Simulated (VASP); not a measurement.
# Gap, carriers and strain in TlBr, part 7 of 8

Aim: the gap of TlBr, the masses at its band edges and their response to strain. The start is a computed cell from the Materials Project.

VASP 6.6.1, plane waves and PAW; the level of theory is named at each step.

So far, least gap on mesh and path (eV): step 3 (bands on a dense mesh, LDA) 1.93; step 5 (bands with spin-orbit coupling, LDA, spin-orbit coupling) 1.75; step 8 (bands on the mesh of the strain series, LDA) 1.93; step 10 (bands of the strained cell, strain hydrostatic -0.5 %, LDA) 1.88; step 12 (bands of the strained cell, strain hydrostatic 0.5 %, LDA) 1.98.

## Step 13: Strained cell, atoms relaxed, strain along x -0.5 %

Level of this step: LDA; plane waves and PAW (Tl_d, Br) (VASP).

Input file INCAR:

```
SYSTEM = TlBr
PREC = Accurate
ENCUT = 400
EDIFF = 1E-06
NELM = 100
ISMEAR = 0
SIGMA = 0.02
LREAL = .FALSE.
ALGO = Normal
GGA = CA
NBANDS = 16
LORBIT = 11
LWAVE = .FALSE.
LCHARG = .FALSE.
KPAR = 4
IBRION = 2
NSW = 30
ISIF = 2
EDIFFG = -0.003
```

Input file POSCAR:

```
TlBr
1.0
    0.0000000000      3.3420420000      3.3420420000
    3.3253317900      0.0000000000      3.3420420000
    3.3253317900      3.3420420000      0.0000000000
Tl Br
1 1
Direct
    0.0000000000      0.0000000000      0.0000000000
    0.5000000000      0.5000000000      0.5000000000
```

Input file KPOINTS:

```
Automatic mesh
0
Gamma
8 8 8
0 0 0
```

PAW data sets: Tl_d and Br (LDA family, release 64).

Launch:

```console
> mpirun -np 4 vasp_std
```

The program printed:

```text
[... set-up lines as in an earlier step ...]
 entering main loop
       N       E                     dE             d eps       ncg     rms          rms(c)
DAV:   1     0.807068617061E+02    0.80707E+02   -0.83821E+03  1976   0.856E+02
DAV:   2    -0.350794231876E+01   -0.84215E+02   -0.82091E+02  2400   0.195E+02
DAV:   3    -0.665272106782E+01   -0.31448E+01   -0.31397E+01  2264   0.345E+01
DAV:   4    -0.667211025090E+01   -0.19389E-01   -0.19389E-01  2624   0.322E+00
[...]
DAV:  10    -0.645685326815E+01   -0.51089E-04   -0.11240E-04  2240   0.581E-02    0.980E-03
DAV:  11    -0.645685569927E+01   -0.24311E-05   -0.49182E-06  2672   0.112E-02    0.832E-03
DAV:  12    -0.645685570369E+01   -0.44290E-08   -0.12689E-06  1768   0.846E-03
   1 F= -.64568557E+01 E0= -.64568557E+01  d E =-.645686E+01
[...]
reached required accuracy - stopping structural energy minimisation
```

The job ended after 14 s (4 MPI ranks of AMD EPYC 7R43, shared host; peak memory 0.62 GiB; 52 s of CPU time).

Parts of OUTCAR (step 13):

```text
  Total       -1.0237843     -1.0871357     -1.0871357      0.0000000      0.0000000      0.0000000
  in kB      -22.0815861    -23.4479864    -23.4479864      0.0000000      0.0000000      0.0000000
  external PRESSURE =     -22.9925196 kB  Pullay stress =       0.0000000 kB

 POSITION                                       TOTAL-FORCE (eV/Angst)
 -----------------------------------------------------------------------------------
      0.00000      0.00000      0.00000        -0.000000     -0.000000      0.000000
      3.32533      3.34204      3.34204         0.000000      0.000000     -0.000000
 -----------------------------------------------------------------------------------
    total drift:                                0.000000     -0.000000     -0.000000

  FREE ENERGIE OF THE ION-ELECTRON SYSTEM (eV)
  ---------------------------------------------------
  free  energy   TOTEN  =        -6.4568557037 eV

  energy  without entropy=       -6.4568557037  energy(sigma->0) =       -6.45685570

[... 1 part as in an earlier step ...]

[... 3 further parts left out ...]
[key lines of the parts left out:]
E-fermi :   1.3312
```

The run keeps the 16 symmetry operations of its start, so it cannot find a distortion of lower symmetry.

The forces vanish from the start, and no atom moves.

## Step 14: Bands of the strained cell, strain along x -0.5 %

Edit INCAR of step 13 so:

```diff
@@ -10,3 +10,3 @@
 GGA = CA
-NBANDS = 16
+NBANDS = 22
 LORBIT = 11
@@ -15,5 +15,2 @@
 KPAR = 4
-IBRION = 2
-NSW = 30
 ISIF = 2
-EDIFFG = -0.003
```

POSCAR is that of step 13.

KPOINTS is that of step 13.

Input file KPOINTS_OPT:

```
Line mode
16
Line-mode
Reciprocal
  0.00000000   0.00000000   0.00000000 GAMMA
  0.50000000   0.00000000   0.50000000 X

  0.50000000   0.00000000   0.50000000 X
  0.75251888   0.25251888   0.50000000 Y

  0.75251888   0.25251888   0.50000000 Y
  0.75251888   0.37625944   0.37625944 S

  0.75251888   0.37625944   0.37625944 S
  0.00000000   0.00000000   0.00000000 GAMMA

  0.00000000   0.00000000   0.00000000 GAMMA
  0.00000000  -0.50000000  -0.50000000 Z

  0.00000000  -0.50000000  -0.50000000 Z
  0.24748112  -0.37625944  -0.37625944 S1

  0.24748112  -0.37625944  -0.37625944 S1
  0.50000000   0.00000000   0.00000000 N

  0.50000000   0.00000000   0.00000000 N
  0.50000000  -0.25000000   0.25000000 P

  0.50000000  -0.25000000   0.25000000 P
  0.24748112  -0.50000000  -0.25251888 Y1

  0.24748112  -0.50000000  -0.25251888 Y1
  0.00000000  -0.50000000  -0.50000000 Z

  0.50000000   0.00000000   0.50000000 X
  0.50000000  -0.25000000   0.25000000 P
```

Launch:

```console
> mpirun -np 4 vasp_std
```

The program printed:

```text
[... set-up lines as in an earlier step ...]
 entering main loop
       N       E                     dE             d eps       ncg     rms          rms(c)
DAV:   1     0.828750495994E+02    0.82875E+02   -0.80006E+03  2772   0.620E+02
DAV:   2    -0.315319759293E+01   -0.86028E+02   -0.83405E+02  3118   0.166E+02
DAV:   3    -0.664703641778E+01   -0.34938E+01   -0.34790E+01  3172   0.280E+01
DAV:   4    -0.667199904448E+01   -0.24963E-01   -0.24960E-01  2908   0.282E+00
[...]
DAV:  10    -0.645685430776E+01   -0.52467E-04   -0.16997E-04  3112   0.521E-02    0.920E-03
DAV:  11    -0.645685547125E+01   -0.11635E-05   -0.47019E-06  3072   0.896E-03    0.928E-03
DAV:  12    -0.645685574467E+01   -0.27342E-06   -0.75800E-07  2578   0.400E-03
   1 F= -.64568557E+01 E0= -.64568557E+01  d E =-.116514E-22
 Start KPOINTS_OPT (optional k-point list driver)
k-point batch [1-59\176]
       N       E                     dE             ncg
DAV:   1    -0.216756114907E+04   -0.28817E+05     2756
DAV:   2    -0.713150319603E+04   -0.49639E+04     3154
DAV:   3    -0.732670608358E+04   -0.19520E+03     3242
DAV:   4    -0.732813056706E+04   -0.14245E+01     2926
DAV:   5    -0.732814946536E+04   -0.18898E-01     3334
DAV:   6    -0.732814988915E+04   -0.42380E-03     2980
DAV:   7    -0.732814990133E+04   -0.12179E-04     3296
DAV:   8    -0.732814990168E+04   -0.34736E-06     2158
[...]
k-point batch [119-176\176]
       N       E                     dE             ncg
DAV:   1    -0.172548015768E+04   -0.34087E+05     2704
DAV:   2    -0.651099611725E+04   -0.47855E+04     3118
DAV:   3    -0.668418310907E+04   -0.17319E+03     3250
DAV:   4    -0.668538810205E+04   -0.12050E+01     2892
DAV:   5    -0.668540392540E+04   -0.15823E-01     3344
DAV:   6    -0.668540426677E+04   -0.34137E-03     2976
DAV:   7    -0.668540427638E+04   -0.96027E-05     3278
DAV:   8    -0.668540427668E+04   -0.30534E-06     2230
```

The job ended after 45 s (4 MPI ranks; peak memory 0.81 GiB; 2.9 min of CPU time).

From OUTCAR (step 14):

```text
  Total       -1.0240173     -1.0873855     -1.0873855      0.0000000      0.0000000      0.0000000
  in kB      -22.0866117    -23.4533745    -23.4533745      0.0000000      0.0000000      0.0000000
  external PRESSURE =     -22.9977869 kB  Pullay stress =       0.0000000 kB

  FREE ENERGIE OF THE ION-ELECTRON SYSTEM (eV)
  ---------------------------------------------------
  free  energy   TOTEN  =        -6.4568557447 eV

  energy  without entropy=       -6.4568557447  energy(sigma->0) =       -6.45685574

[... 2 parts as in an earlier step ...]

[... 2 further parts left out ...]
[key lines of the parts left out:]
E-fermi :   1.3048
```

The run ends at a pressure of -2.30 GPa.

## Step 15: Strained cell, atoms relaxed, strain along x 0.5 %

Edit INCAR of step 14 so:

```diff
@@ -10,3 +10,3 @@
 GGA = CA
-NBANDS = 22
+NBANDS = 16
 LORBIT = 11
@@ -15,2 +15,5 @@
 KPAR = 4
+IBRION = 2
+NSW = 30
 ISIF = 2
+EDIFFG = -0.003
```

Input file POSCAR:

```
TlBr
1.0
    0.0000000000      3.3420420000      3.3420420000
    3.3587522100      0.0000000000      3.3420420000
    3.3587522100      3.3420420000      0.0000000000
Tl Br
1 1
Direct
    0.0000000000      0.0000000000      0.0000000000
    0.5000000000      0.5000000000      0.5000000000
```

KPOINTS is that of step 14.

Launch:

```console
> mpirun -np 4 vasp_std
```

The program printed:

```text
[... set-up lines as in an earlier step ...]
 entering main loop
       N       E                     dE             d eps       ncg     rms          rms(c)
DAV:   1     0.785113281295E+02    0.78511E+02   -0.84421E+03  2032   0.855E+02
DAV:   2    -0.355691712044E+01   -0.82068E+02   -0.80276E+02  2360   0.194E+02
DAV:   3    -0.664947536322E+01   -0.30926E+01   -0.30876E+01  2280   0.341E+01
DAV:   4    -0.666760338479E+01   -0.18128E-01   -0.18127E-01  2608   0.313E+00
[...]
DAV:  10    -0.644614731792E+01   -0.52754E-04   -0.11662E-04  2272   0.590E-02    0.950E-03
DAV:  11    -0.644614965190E+01   -0.23340E-05   -0.36823E-06  2632   0.109E-02    0.830E-03
DAV:  12    -0.644614963587E+01    0.16033E-07   -0.11970E-06  1808   0.813E-03
   1 F= -.64461496E+01 E0= -.64461496E+01  d E =-.644615E+01
[...]
reached required accuracy - stopping structural energy minimisation
```

Elapsed: 13 s, on 4 MPI ranks; peak memory 0.6 GiB.

From OUTCAR (step 15):

```text
  Total       -1.1794991     -1.1221412     -1.1221412      0.0000000      0.0000000     -0.0000000
  in kB      -25.1869987    -23.9621799    -23.9621799      0.0000000      0.0000000     -0.0000000
  external PRESSURE =     -24.3704528 kB  Pullay stress =       0.0000000 kB

 POSITION                                       TOTAL-FORCE (eV/Angst)
 -----------------------------------------------------------------------------------
      0.00000      0.00000      0.00000         0.000000      0.000000     -0.000000
      3.35875      3.34204      3.34204        -0.000000     -0.000000      0.000000
 -----------------------------------------------------------------------------------
    total drift:                                0.000000     -0.000000     -0.000000

  FREE ENERGIE OF THE ION-ELECTRON SYSTEM (eV)
  ---------------------------------------------------
  free  energy   TOTEN  =        -6.4461496359 eV

  energy  without entropy=       -6.4461496359  energy(sigma->0) =       -6.44614964

[... 2 parts as in an earlier step ...]

[... 2 further parts left out ...]
[key lines of the parts left out:]
E-fermi :   1.1764
```

The forces vanish from the start, and no atom moves.

## Step 16: Bands of the strained cell, strain along x 0.5 %

Edit INCAR of step 15 so:

```diff
@@ -10,3 +10,3 @@
 GGA = CA
-NBANDS = 16
+NBANDS = 22
 LORBIT = 11
@@ -15,5 +15,2 @@
 KPAR = 4
-IBRION = 2
-NSW = 30
 ISIF = 2
-EDIFFG = -0.003
```

POSCAR is that of step 15.

KPOINTS is that of step 15.

Input file KPOINTS_OPT:

```
Line mode
16
Line-mode
Reciprocal
  0.00000000   0.00000000   0.00000000 GAMMA
  0.50000000   0.00000000   0.50000000 X

  0.50000000   0.00000000   0.50000000 X
  0.25248137  -0.24751863   0.50000000 Y

  0.25248137  -0.24751863   0.50000000 Y
  0.00000000  -0.37375931   0.37375931 S

  0.00000000  -0.37375931   0.37375931 S
  0.00000000   0.00000000   0.00000000 GAMMA

  0.00000000   0.00000000   0.00000000 GAMMA
  0.00000000   0.50000000   0.50000000 Z

  0.00000000   0.50000000   0.50000000 Z
  0.00000000   0.37375931   0.62624069 S1

  0.00000000   0.37375931   0.62624069 S1
  0.00000000   0.00000000   0.50000000 N

  0.00000000   0.00000000   0.50000000 N
  0.50000000   0.25000000   0.75000000 P

  0.50000000   0.25000000   0.75000000 P
  0.25248137   0.50000000   0.75248137 Y1

  0.25248137   0.50000000   0.75248137 Y1
  0.00000000   0.50000000   0.50000000 Z

  0.50000000   0.00000000   0.50000000 X
  0.50000000   0.25000000   0.75000000 P
```

Launch:

```console
> mpirun -np 4 vasp_std
```

The program printed:

```text
[... set-up lines as in an earlier step ...]
 entering main loop
       N       E                     dE             d eps       ncg     rms          rms(c)
DAV:   1     0.836190459949E+02    0.83619E+02   -0.79880E+03  2708   0.623E+02
DAV:   2    -0.316227911239E+01   -0.86781E+02   -0.83805E+02  3120   0.165E+02
DAV:   3    -0.664274500001E+01   -0.34805E+01   -0.34660E+01  3192   0.279E+01
DAV:   4    -0.666749815160E+01   -0.24753E-01   -0.24751E-01  2908   0.280E+00
[...]
DAV:  10    -0.644614827769E+01   -0.53411E-04   -0.17999E-04  3100   0.536E-02    0.102E-02
DAV:  11    -0.644614940699E+01   -0.11293E-05   -0.45641E-06  3102   0.916E-03    0.977E-03
DAV:  12    -0.644614967541E+01   -0.26842E-06   -0.71344E-07  2448   0.392E-03
   1 F= -.64461497E+01 E0= -.64461497E+01  d E =-.216683E-26
 Start KPOINTS_OPT (optional k-point list driver)
k-point batch [1-59\176]
       N       E                     dE             ncg
DAV:   1    -0.219616706795E+04   -0.28430E+05     2740
DAV:   2    -0.720728303516E+04   -0.50111E+04     3156
DAV:   3    -0.740369602963E+04   -0.19641E+03     3226
DAV:   4    -0.740512655048E+04   -0.14305E+01     2928
DAV:   5    -0.740514516169E+04   -0.18611E-01     3310
DAV:   6    -0.740514558558E+04   -0.42389E-03     3004
DAV:   7    -0.740514559768E+04   -0.12094E-04     3260
DAV:   8    -0.740514559803E+04   -0.35019E-06     2192
[...]
k-point batch [119-176\176]
       N       E                     dE             ncg
DAV:   1    -0.192366676574E+04   -0.34090E+05     2696
DAV:   2    -0.671754934282E+04   -0.47939E+04     3124
DAV:   3    -0.689906220155E+04   -0.18151E+03     3256
DAV:   4    -0.690038566340E+04   -0.13235E+01     2824
DAV:   5    -0.690040302404E+04   -0.17361E-01     3278
DAV:   6    -0.690040341119E+04   -0.38715E-03     2932
DAV:   7    -0.690040342212E+04   -0.10930E-04     3376
DAV:   8    -0.690040342242E+04   -0.29900E-06     2204
```

Wall time 45 s (4 MPI ranks); peak memory 0.79 GiB; 3 min of CPU time.

From OUTCAR (step 16):

```text
  Total       -1.1796591     -1.1223220     -1.1223220     -0.0000000      0.0000000      0.0000000
  in kB      -25.1904158    -23.9660408    -23.9660408     -0.0000000      0.0000000      0.0000000
  external PRESSURE =     -24.3741658 kB  Pullay stress =       0.0000000 kB

 POSITION                                       TOTAL-FORCE (eV/Angst)
 -----------------------------------------------------------------------------------
      0.00000      0.00000      0.00000         0.000000     -0.000000      0.000000
      3.35875      3.34204      3.34204        -0.000000      0.000000     -0.000000
 -----------------------------------------------------------------------------------
    total drift:                                0.000000     -0.000000     -0.000000

  FREE ENERGIE OF THE ION-ELECTRON SYSTEM (eV)
  ---------------------------------------------------
  free  energy   TOTEN  =        -6.4461496754 eV

  energy  without entropy=       -6.4461496754  energy(sigma->0) =       -6.44614968

[... 2 parts as in an earlier step ...]

[... 1 further part left out ...]
[key lines of the parts left out:]
E-fermi :   1.2167
```

The run ends at a pressure of -2.44 GPa.

## Step 17: Deformation of the gap

This step: gap under strain, LDA; plane waves and PAW (VASP 6.6.1).

The slopes are differences of the gaps above.

This step runs nothing: it gathers the runs above.

Linear strain along the axis, or along all three; slopes differ where strain splits an edge or moves it to another point. Gap under strain:

| strain | gap at -0.5 % (eV) | gap unstrained (eV) | gap at +0.5 % (eV) | slope under compression (eV per unit strain) | slope under tension (eV per unit strain) |
| --- | --- | --- | --- | --- | --- |
| hydrostatic | 1.878 | 1.93 | 1.979 | 10.36 | 9.9 |
| along x | 1.912 | 1.93 | 1.946 | 3.48 | 3.28 |

## Step 18: Orbitals for bands with HSE06

This step: PBE; plane waves and PAW (Tl_d, Br) (VASP 6.6.1).

The hybrid starts from PBE orbitals, which saves many expensive cycles.

Input file INCAR:

```
SYSTEM = TlBr
PREC = Accurate
ENCUT = 400
EDIFF = 1E-05
NELM = 100
ISMEAR = 0
SIGMA = 0.02
LREAL = .FALSE.
ALGO = Normal
GGA = PE
NBANDS = 16
LORBIT = 11
LWAVE = .TRUE.
LCHARG = .FALSE.
KPAR = 4
```

Input file POSCAR:

```
TlBr
1.0
    0.0000000000      3.3420420000      3.3420420000
    3.3420420000      0.0000000000      3.3420420000
    3.3420420000      3.3420420000      0.0000000000
Tl Br
1 1
Direct
    0.0000000000      0.0000000000      0.0000000000
    0.5000000000      0.5000000000      0.5000000000
```

Input file KPOINTS:

```
Automatic mesh
0
Gamma
4 4 4
0 0 0
```

Launch:

```console
> mpirun -np 4 vasp_std
```

The program printed:

```text
[banner, memory and clock lines left out]
running    4 mpi-ranks, on    1 nodes
 distrk:  each k-point on    1 cores,    4 groups
 distr:  one band on    1 cores,    1 groups

 POSCAR found type information on POSCAR TlBr
 POSCAR found :  2 types and       2 ions
|                                                                             |
|               ----> ADVICE to this user running VASP <----                  |
|                                                                             |
|     You enforced a specific xc type in the INCAR file but a different       |
|     [... a line on the potential file left out ...]
|     I HOPE YOU KNOW WHAT YOU ARE DOING!                                     |
|                                                                             |

 LDA part: xc-table for (Slater+PW92), standard interpolation
 POSCAR, INCAR and KPOINTS ok, starting setup
 FFT: planning ... GRIDC
 FFT: planning ... GRID_SOFT
 FFT: planning ... GRID
 WAVECAR not read
 entering main loop
       N       E                     dE             d eps       ncg     rms          rms(c)
DAV:   1     0.712635027094E+02    0.71264E+02   -0.87997E+03   272   0.862E+02
DAV:   2    -0.325126955390E+01   -0.74515E+02   -0.73052E+02   312   0.181E+02
DAV:   3    -0.583497365107E+01   -0.25837E+01   -0.25803E+01   312   0.311E+01
DAV:   4    -0.585072117129E+01   -0.15748E-01   -0.15747E-01   360   0.288E+00
DAV:   5    -0.585091219023E+01   -0.19102E-03   -0.19102E-03   280   0.289E-01    0.323E+00
DAV:   6    -0.562779932469E+01    0.22311E+00   -0.41423E-01   264   0.260E+00    0.195E+00
DAV:   7    -0.560994572044E+01    0.17854E-01   -0.14669E-01   296   0.167E+00    0.857E-01
DAV:   8    -0.561425320811E+01   -0.43075E-02   -0.18757E-02   280   0.809E-01    0.149E-01
DAV:   9    -0.561427645706E+01   -0.23249E-04   -0.50636E-03   312   0.327E-01    0.698E-02
DAV:  10    -0.561432777167E+01   -0.51315E-04   -0.80673E-04   320   0.133E-01    0.197E-02
DAV:  11    -0.561436663235E+01   -0.38861E-04   -0.73867E-05   304   0.490E-02    0.111E-02
DAV:  12    -0.561437145222E+01   -0.48199E-05   -0.86566E-06   264   0.181E-02
   1 F= -.56143715E+01 E0= -.56143715E+01  d E =-.514172E-11
 writing wavefunctions
```

It took 4.4 s on 4 MPI ranks; peak memory 0.56 GiB; 15 s of CPU time.

OUTCAR, selected parts (step 18):

```text
   k-points           NKPTS =      8   k-points in BZ     NKDIM =      8   number of bands    NBANDS=     16

   NELECT =      20.0000    total number of electrons

 E-fermi :   1.5270

 k-point     1 :       0.0000    0.0000    0.0000
  band No.  band energies     occupation
    ...
      6      -8.6074      2.00000
      7      -2.7267      2.00000
      8      -0.1638      2.00000
      9      -0.1638      2.00000
     10      -0.1638      2.00000
     11       7.6232      0.00000
     12       7.6232      0.00000
     13       7.6232      0.00000
     14       9.5961      0.00000
     15       9.5961      0.00000
    ...

  Total        0.3054128      0.3054128      0.3054128      0.0000000      0.0000000      0.0000000
  in kB        6.5543866      6.5543866      6.5543866      0.0000000      0.0000000      0.0000000
  external PRESSURE =       6.5543866 kB  Pullay stress =       0.0000000 kB

 POSITION                                       TOTAL-FORCE (eV/Angst)
 -----------------------------------------------------------------------------------
      0.00000      0.00000      0.00000        -0.000000      0.000000     -0.000000
      3.34204      3.34204      3.34204         0.000000     -0.000000      0.000000
 -----------------------------------------------------------------------------------
    total drift:                                0.000000     -0.000000     -0.000000

  FREE ENERGIE OF THE ION-ELECTRON SYSTEM (eV)
  ---------------------------------------------------
  free  energy   TOTEN  =        -5.6143714522 eV

  energy  without entropy=       -5.6143714522  energy(sigma->0) =       -5.61437145

[... 6 parts as in an earlier step ...]

[... 10 further parts left out ...]
```

The PAW data sets were made with LDA, a small mismatch for this functional.

A gap read on the k-mesh alone can miss the band edges.

Numbers from this step:

```yaml
bands: 16
irreducible_k_points: 8
symmetry_operations: 48
free_energy_toten: -5.614 eV
fermi_energy: 1.527 eV
pressure: 0.6554 GPa
gap_on_the_k_mesh: 2.179 eV
least_direct_gap_on_the_k_mesh: 2.179 eV
```

At this level the gap is 2.18 eV on the k-mesh of the self-consistent run, which can miss the band edges.

(Continued in part 8 of 8.)

[Lines on the potential files, build, host, timing and source positions are cut from VASP's logs without a mark.]

[Logs are printed without paths, hosts, clocks, repeated set-up lines and the standing remarks that a program may print on its own settings, such as how far it seeks lower states.]

[Hosts, paths, dates, database ids (printed as entryN), source tags and the programs' standing remarks are cut or masked in the printed files.]

[In band tables of VASP the shares of atoms and orbitals are scaled to a sum of 1 inside the atoms' spheres.]
